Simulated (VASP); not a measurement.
## FeO (Wuestite): pressure against volume, fitted and tested on a withheld row

System: FeO (Wuestite), 1 Fe and 1 O in the cell, space group Fm-3m. From the study “A VASP study of FeO (Wuestite) (r2SCAN): structure first, properties next”.

Method: r2SCAN, spin-polarised from a ferromagnetic start; plane waves and PAW (Fe, O) (VASP 6.6.1). Settings shared by all rows: PAW datasets (Fe, O), PAW release PBE 64, 11×11×11 k-mesh, ENCUT 520 eV, ISMEAR 0, SIGMA 0.05 eV, starting moments 3.678 0.285 μB. The run is spin-polarised, with a total moment of 4.00 μB a cell. A metal found without U or exact exchange in such a compound may be an artefact of the functional and of the small cell. Only a few collinear orders were tried, on the cell as listed. No search among competing phases was made, and a listed structure need not be the one stable at ambient conditions. All values are for a static lattice at zero temperature.

Each row is one run; the cell is scaled evenly and the fractional positions agree within 0.0002.

The table, with one value held back:

```
volume (Å³/atom)  pressure (GPa)
          9.1268           15.06
           9.321            9.47
          9.5152               ?
          9.7094           -0.01
          9.9036           -3.99
          10.098           -7.57
          10.292          -10.81
```

Fit the rows given and predict the pressure at volume = 9.5152 Å³/atom.

**Law.** The bulk modulus is B = −dP/d ln V, and it changes with volume, so the pressure is fitted as a parabola in u = ln(V/9.7094). In symbols, P = c0 + c1 u + c2 u², with pressure in GPa.

**Fit.** Least squares on 6 rows gives c0 = 0.01321, c1 = -213.061 and c2 = 479.017.

```
volume (Å³/atom)          u  computed      fit  computed − fit
          9.1268  -0.061879     15.06   15.031           0.029
           9.321  -0.040825      9.47    9.510          -0.040
          9.7094          0     -0.01    0.013          -0.023
          9.9036   0.019804     -3.99   -4.018           0.028
          10.098   0.039243     -7.57   -7.610           0.040
          10.292   0.058272    -10.81  -10.776          -0.034
```

At V = 9.7094, where u = 0, the slope gives B = −dP/d ln V = 213 GPa. The fit crosses zero pressure at u = 6.2e-5, V = 9.71 Å³/atom.

**Prediction.** At volume = 9.5152 Å³/atom, u = -0.020204, so the law predicts 4.513 GPa. The computed value is 4.47 GPa, 0.043 below the prediction (1.0 % of it). The row lies between fitted rows, so this is an interpolation. The miss is 1.3 times the rms residual of the fit, 0.033.

Measured cost of this study's runs, whether or not they are used above (VASP, SCF, r2SCAN, spin-polarised, FeO, 2 atoms, k-mesh 11×11×11, cutoff 520 eV): 7 runs, 16 to 27 s each, on 4 MPI ranks of Intel Xeon 6975P-C (Granite Rapids), shared host.

[Lines on the potential files, build, host, timing and source positions are cut from VASP's logs without a mark.]

[Logs are printed without paths, hosts, clocks, repeated set-up lines and the standing remarks that a program may print on its own settings, such as how far it seeks lower states.]

[Hosts, paths, dates, database ids (printed as entryN), source tags and the programs' standing remarks are cut or masked in the printed files.]

[A measured line is paired with the nearest computed mode of its activity, which favours agreement.]

[In band tables of VASP the shares of atoms and orbitals are scaled to a sum of 1 inside the atoms' spheres.]
